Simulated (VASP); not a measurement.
# RbBH4 (C222) in VASP: single point with PBEsol

Aim: the single point of RbBH4 with PBEsol.

Everything below comes from runs of VASP 6.6.1. Logs are shortened: lines on timing, memory, paths and dates and some standing lists are left out, and cuts for length are marked.

### 1 The cell of the first run

The structure is orthorhombic, space group C222 (No. 21). Conventional cell: a = 6.093 Å, b = 6.100 Å, c = 4.151 Å, α = 90.00°, β = 90.00°, γ = 90.00°. Rb (site symmetry 222) has 16 H at 2.80 to 3.70 Å and 8 B at 3.69 Å within 3.8 Å. B (site symmetry 222) has 4 H at 1.23 Å within 1.6 Å. H (site symmetry 1) has 1 B at 1.23 Å within 1.6 Å.

### 2 Single point, PBEsol

INCAR reads:

```
ALGO = Normal
EDIFF = 1E-6
ENCUT = 520
GGA = PS
ISIF = 2
ISMEAR = 0
LASPH = True
LCHARG = True
LELF = True
LREAL = False
LVHAR = True
LWAVE = False
NBANDS = 17
NELM = 60
PREC = Accurate
SIGMA = 0.01
```

KPOINTS reads:

```
k-points
0
Gamma
  4 4 4
```

POSCAR reads:

```
RbBH4
1.0
    3.0463021761     -3.0499273042      0.0000000000
    3.0463021761      3.0499273042      0.0000000000
    0.0000000000      0.0000000000      4.1505037075
Rb B H
1 1 4
Direct
    0.0000000000      0.0000000000      0.0000000000
    0.5000000000      0.5000000000      0.5000000000
    0.7336399578      0.5001004022      0.6700566311
    0.2663600422      0.4998995978      0.6700566311
    0.4998995978      0.2663600422      0.3299433689
    0.5001004022      0.7336399578      0.3299433689
```

Potentials or basis: VASP PAW PBE potentials, release 64 (Rb_sv, B, H).

Run with:

```
$ cat potpaw_PBE.64/Rb_sv/POTCAR potpaw_PBE.64/B/POTCAR potpaw_PBE.64/H/POTCAR > POTCAR
$ mpirun -np 1 vasp_std > vasp.out
```

OUTCAR:

```text
EDIFF = 1E-6
   ENCUT = 520
   GGA = PS
   ISIF = 2
   ISMEAR = 0
   LASPH = True
   LREAL = False
   NELM = 60
   PREC = Accurate

 ion  position               nearest neighbor table
   1  0.000  0.000  0.000-   3 2.80   4 2.80   5 2.80   6 2.80   6 2.80   3 2.80   4 2.80   5 2.80
                             2 3.69   2 3.69   2 3.69   2 3.69   2 3.69   2 3.69   2 3.69   2 3.69
   2  0.500  0.500  0.500-   3 1.23   4 1.23   5 1.23   6 1.23   1 3.69   1 3.69   1 3.69   1 3.69
                             1 3.69   1 3.69   1 3.69   1 3.69
   3  0.734  0.500  0.670-   2 1.23   1 2.80   1 2.80
   4  0.266  0.500  0.670-   2 1.23   1 2.80   1 2.80
   5  0.500  0.266  0.330-   2 1.23   1 2.80   1 2.80
   6  0.500  0.734  0.330-   2 1.23   1 2.80   1 2.80

  LATTYP: Found a base centered orthorhombic cell.
 ALAT       =     6.0926043522
 B/A-ratio  =     1.0011900094
 C/A-ratio  =     0.6812363757

  Lattice vectors:

 A1 = (   3.0463021761,  -3.0499273042,   0.0000000000)
 A2 = (   3.0463021761,   3.0499273042,   0.0000000000)
 A3 = (   0.0000000000,   0.0000000000,   4.1505037075)

Analysis of symmetry for initial positions (statically):
=====================================================================
 Subroutine PRICEL returns:
 Original cell was already a primitive cell.

 Routine SETGRP: Setting up the symmetry group for a
 base centered orthorhombic supercell.

 Subroutine GETGRP returns: Found  4 space group operations
 (whereof  4 operations were pure point group operations)
 out of a pool of  8 trial point group operations.

The static configuration has the point symmetry D_2 .

Analysis of symmetry for dynamics (positions and initial velocities):
=====================================================================
 Subroutine PRICEL returns:
 Original cell was already a primitive cell.

 Routine SETGRP: Setting up the symmetry group for a
 base centered orthorhombic supercell.

 Subroutine GETGRP returns: Found  4 space group operations
 (whereof  4 operations were pure point group operations)
 out of a pool of  8 trial point group operations.

The dynamic configuration has the point symmetry D_2 .

 Subroutine INISYM returns: Found  4 space group operations
 (whereof  4 operations are pure point group operations),
 and found     1 'primitive' translations

----------------------------------------------------------------------------------------

                                     Primitive cell

  volume of cell :      77.1247

  direct lattice vectors                    reciprocal lattice vectors
     3.046302176 -3.049927304  0.000000000     0.164133422 -0.163938334  0.000000000
     3.046302176  3.049927304  0.000000000     0.164133422  0.163938334  0.000000000
     0.000000000  0.000000000  4.150503708     0.000000000  0.000000000  0.240934612

  length of vectors
     4.310685967  4.310685967  4.150503708     0.231981804  0.231981804  0.240934612

  position of ions in fractional coordinates (direct lattice)
     0.000000000  0.000000000  0.000000000
     0.500000000  0.500000000  0.500000000
     0.733639958  0.500100402  0.670056631
     0.266360042  0.499899598  0.670056631
     0.499899598  0.266360042  0.329943369
     0.500100402  0.733639958  0.329943369

  ion indices of the primitive-cell ions
   primitive index   ion index
                 1           1
                 2           2
                 3           3
                 4           4
                 5           5
                 6           6

----------------------------------------------------------------------------------------

 KPOINTS: k-points

Automatic generation of k-mesh.
 Grid dimensions read from file:
 generate k-points for:    4    4    4

 Generating k-lattice:

  Cartesian coordinates                     Fractional coordinates (reciprocal lattice)
     0.041033355 -0.040984583  0.000000000     0.250000000  0.000000000  0.000000000
     0.041033355  0.040984583  0.000000000     0.000000000  0.250000000  0.000000000
     0.000000000  0.000000000  0.060233653     0.000000000  0.000000000  0.250000000

  Length of vectors
     0.057995451  0.057995451  0.060233653

  Shift w.r.t. Gamma in fractional coordinates (k-lattice)
     0.000000000  0.000000000  0.000000000

 Subroutine IBZKPT returns following result:
 ===========================================

 Found     21 irreducible k-points:

 Following reciprocal coordinates:
            Coordinates               Weight
  0.000000  0.000000  0.000000      1.000000
  0.250000  0.000000  0.000000      4.000000
  0.500000  0.000000  0.000000      2.000000
  0.250000  0.250000  0.000000      2.000000
  0.500000  0.250000  0.000000      4.000000
 -0.250000  0.250000  0.000000      2.000000
[... 13 lines left out ...]
 -0.250000  0.250000  0.500000      2.000000
  0.500000  0.500000  0.500000      1.000000
   k-points           NKPTS =     21   k-points in BZ     NKDIM =     21   number of bands    NBANDS=     17
   number of dos      NEDOS =    301   number of ions     NIONS =      6
   total plane-waves  NPLWV =  32768
   dimension x,y,z NGX =    32 NGY =   32 NGZ =   32
   dimension x,y,z NGXF=    64 NGYF=   64 NGZF=   64
   ions per type =               1   1   4
   NGX,Y,Z   is equivalent  to a cutoff of  12.34, 12.34, 12.82 a.u.
   NGXF,Y,Z  is equivalent  to a cutoff of  24.68, 24.68, 25.63 a.u.
 SYSTEM =  unknown system
   PREC   = accura    normal or accurate (medium, high low for compatibility)
   ISTART =      0    job   : 0-new  1-cont  2-samecut
   ICHARG =      2    charge: 1-file 2-atom 10-const
   ISPIN  =      1    spin polarized calculation?
   LNONCOLLINEAR =      F non collinear calculations
   LSORBIT =      F    spin-orbit coupling
   LASPH  =      T    aspherical Exc in radial PAW
   ENCUT  =  520.0 eV  38.22 Ry    6.18 a.u.   8.02  8.02  7.72*2*pi/ulx,y,z
   NELM   =     60;   NELMIN=  2; NELMDL= -5     # of ELM steps
   EDIFF  = 0.1E-05   stopping-criterion for ELM
   LREAL  =      F    real-space projection
   EDIFFG = 0.1E-04   stopping-criterion for IOM
   NSW    =      0    number of steps for IOM
   IBRION =     -1    ionic relax: 0-MD 1-quasi-New 2-CG
   NFREE  =      0    steps in history (QN), initial steepest desc. (CG)
   ISIF   =      2    stress and relaxation
   ISYM   =      2    0-nonsym 1-usesym 2-fastsym
   POTIM  = 0.5000    time-step for ionic-motion
   TEBEG  =    0.0;   TEEND  =   0.0 temperature during run
   PSTRESS=    0.0 pullay stress
   NELECT =      16.0000    total number of electrons
   NUPDOWN=      -1.0000    fix difference up-down
   EMIN   =  10.00;   EMAX   =-10.00  energy-range for DOS
   EFERMI =   0.00;   METHOD = LEGACY
   ISMEAR =     0;   SIGMA  =   0.01  broadening in eV -4-tet -1-fermi 0-gaus
   EFERMI_NEDOS =   21; number of points for ismear=-14 and -15
   IALGO  =     38    algorithm
   IMIX   =      4    mixing-type and parameters
     AMIX     =   0.40;   BMIX     =  1.00
     AMIX_MAG =   1.60;   BMIX_MAG =  1.00
  volume/ion in A,a.u.               =      12.85        86.74
  Fermi-wavevector in a.u.,A,eV,Ry     =   0.969134  1.831397 12.778868  0.939220
  Thomas-Fermi vector in A             =   2.099161
   LORBIT       =      0    0 simple, 1 ext, 2 COOP (PROOUT), +10 PAW based schemes
   GGA     = PS    functional components
   LHFCALC =     F    Hartree Fock is set to
   AEXX    =    0.0000 exact exchange contribution
   IVDW    =     0    specifies the selected vdW correction
   LEPSILON=     F    determine dielectric tensor
   LRPA    =     F    only Hartree local field effects (RPA)
 non-spin polarized calculation
 Gauss-broadening in eV      SIGMA  =   0.01
  energy-cutoff  :      520.00
  volume of cell :       77.12
 maximum number of plane-waves:      2104
   NGX = 17   NGY = 17   NGZ = 15

 number of electron      15.9999996 magnetization

 Free energy of the ion-electron system (eV)
  ---------------------------------------------------
  ext. energy  EPLUGINS =         0.00000000
  ---------------------------------------------------
  free energy    TOTEN  =       -23.18791257 eV

  energy without entropy =      -23.18791257  energy(sigma->0) =      -23.18791257

 E-fermi :  -2.3330     XC(G=0):  -7.7769

 val. band max:       -2.4669714531   @ k =   0.5000   0.5000   0.0000
 cond. band min:       2.7029978726   @ k =   0.5000   0.0000   0.5000
 fundamental gap:      5.1699693257
 Fermi energy:        -2.3329892735

 k-point     1 :       0.0000    0.0000    0.0000
  band No.  band energies     occupation
      1     -27.1360      2.00000
      2     -11.1677      2.00000
      3     -11.1674      2.00000
      4     -11.1627      2.00000
      5      -8.8695      2.00000
      6      -3.1543      2.00000
[... 9 lines left out ...]
     16      10.1557      0.00000
     17      11.1649      0.00000

 k-point     2 :       0.2500    0.0000    0.0000
  band No.  band energies     occupation
      1     -27.1298      2.00000
      2     -11.3896      2.00000
      3     -11.1485      2.00000
      4     -11.1432      2.00000
      5      -8.5205      2.00000
      6      -3.7326      2.00000
[... 9 lines left out ...]
     16       9.1712      0.00000
     17      10.0349      0.00000

 k-point     3 :       0.5000    0.0000    0.0000
  band No.  band energies     occupation
      1     -27.1235      2.00000
      2     -11.5780      2.00000
      3     -11.1291      2.00000
      4     -11.1248      2.00000
      5      -8.1482      2.00000
      6      -4.4059      2.00000
[... 332 lines left out ...]
 k-point    20 :      -0.2500    0.2500    0.5000
  band No.  band energies     occupation
      1     -27.1063      2.00000
      2     -11.4778      2.00000
      3     -11.2561      2.00000
      4     -11.2324      2.00000
      5      -8.1130      2.00000
      6      -4.0617      2.00000
[... 9 lines left out ...]
     16       8.9536      0.00000
     17       9.8093      0.00000

 k-point    21 :       0.5000    0.5000    0.5000
  band No.  band energies     occupation
      1     -27.0949      2.00000
      2     -11.3851      2.00000
      3     -11.3420      2.00000
      4     -11.3414      2.00000
      5      -7.8322      2.00000
      6      -4.0341      2.00000
[... 9 lines left out ...]
     16       9.4732      0.00000
     17       9.9696      0.00000

------------------------ aborting loop because EDIFF is reached ----------------------------------------

  FORCE on cell =-STRESS in cart. coord.  units (eV):
  Direction    XX          YY          ZZ          XY          YZ          ZX
  --------------------------------------------------------------------------------------
  -------------------------------------------------------------------------------------
  Total       -0.0091482     -0.0159073     -0.0099690      0.0000000      0.0000000      0.0000000
  in kB       -0.1900439     -0.3304566     -0.2070954      0.0000000      0.0000000      0.0000000
  external PRESSURE =      -0.2425320 kB  Pullay stress =       0.0000000 kB

 VOLUME and BASIS-vectors are now :
 -----------------------------------------------------------------------------
  energy-cutoff  :      520.00
  volume of cell :       77.12
      direct lattice vectors                 reciprocal lattice vectors
     3.046302176 -3.049927304  0.000000000     0.164133422 -0.163938334  0.000000000
     3.046302176  3.049927304  0.000000000     0.164133422  0.163938334  0.000000000
     0.000000000  0.000000000  4.150503708     0.000000000  0.000000000  0.240934612

 POSITION                                       TOTAL-FORCE (eV/Angst)
 -----------------------------------------------------------------------------------
      0.00000      0.00000      0.00000        -0.000000      0.000000     -0.000000
      3.04630      0.00000      2.07525        -0.000000      0.000000     -0.000000
      3.75835     -0.71228      2.78107         0.008329     -0.008412      0.007800
      2.33426      0.71228      2.78107        -0.008329      0.008412      0.007800
      2.33426     -0.71228      1.36943        -0.008329     -0.008412     -0.007800
      3.75835      0.71228      1.36943         0.008329      0.008412     -0.007800
 -----------------------------------------------------------------------------------
    total drift:                                0.000000      0.000000      0.000000

  FREE ENERGIE OF THE ION-ELECTRON SYSTEM (eV)
  ---------------------------------------------------
  free  energy   TOTEN  =       -23.1879125732 eV

  energy  without entropy=      -23.1879125732  energy(sigma->0) =      -23.18791257
```

It took 21 s on 1 thread of Intel Xeon 8259CL, shared host; peak memory 0.18 GiB.

Results:

```yaml
Free_energy: -23.1879 eV
Pressure: 0.0 GPa
Largest_force: 0.014 eV/Å
Band_gap_on_the_k_mesh: 5.17 eV (least direct gap 5.36 eV)
```

Forces on the atoms (eV/Å):
```
Rb   0.000  0.000  0.000
B    0.000  0.000  0.000
H    0.008 -0.008  0.008
H   -0.008  0.008  0.008
H   -0.008 -0.008 -0.008
H    0.008  0.008 -0.008
```

Levels at points of the mesh, in eV from the valence-band top:
```tsv
k point	band 6	band 7	band 8	band 9	band 10	band 11
(0.00, 0.00, 0.00)	-0.69	-0.29	-0.29	5.61	5.68	6.19
(0.50, 0.00, 0.00)	-1.94	-0.44	-0.40	6.79	7.63	7.69
(0.50, 0.50, 0.00)	-1.40	-1.40	0.00	5.70	7.61	7.86
(0.00, 0.00, 0.50)	-1.95	-0.29	-0.28	6.59	7.11	8.29
(0.50, 0.00, 0.50)	-1.42	-1.12	-0.19	5.17	6.89	7.80
(0.50, 0.50, 0.50)	-1.57	-1.57	-1.20	7.23	7.24	8.66
```

Caveat: the PAW data sets were made with another functional, which shifts forces and pressure a little. A k mesh can miss the band edges.
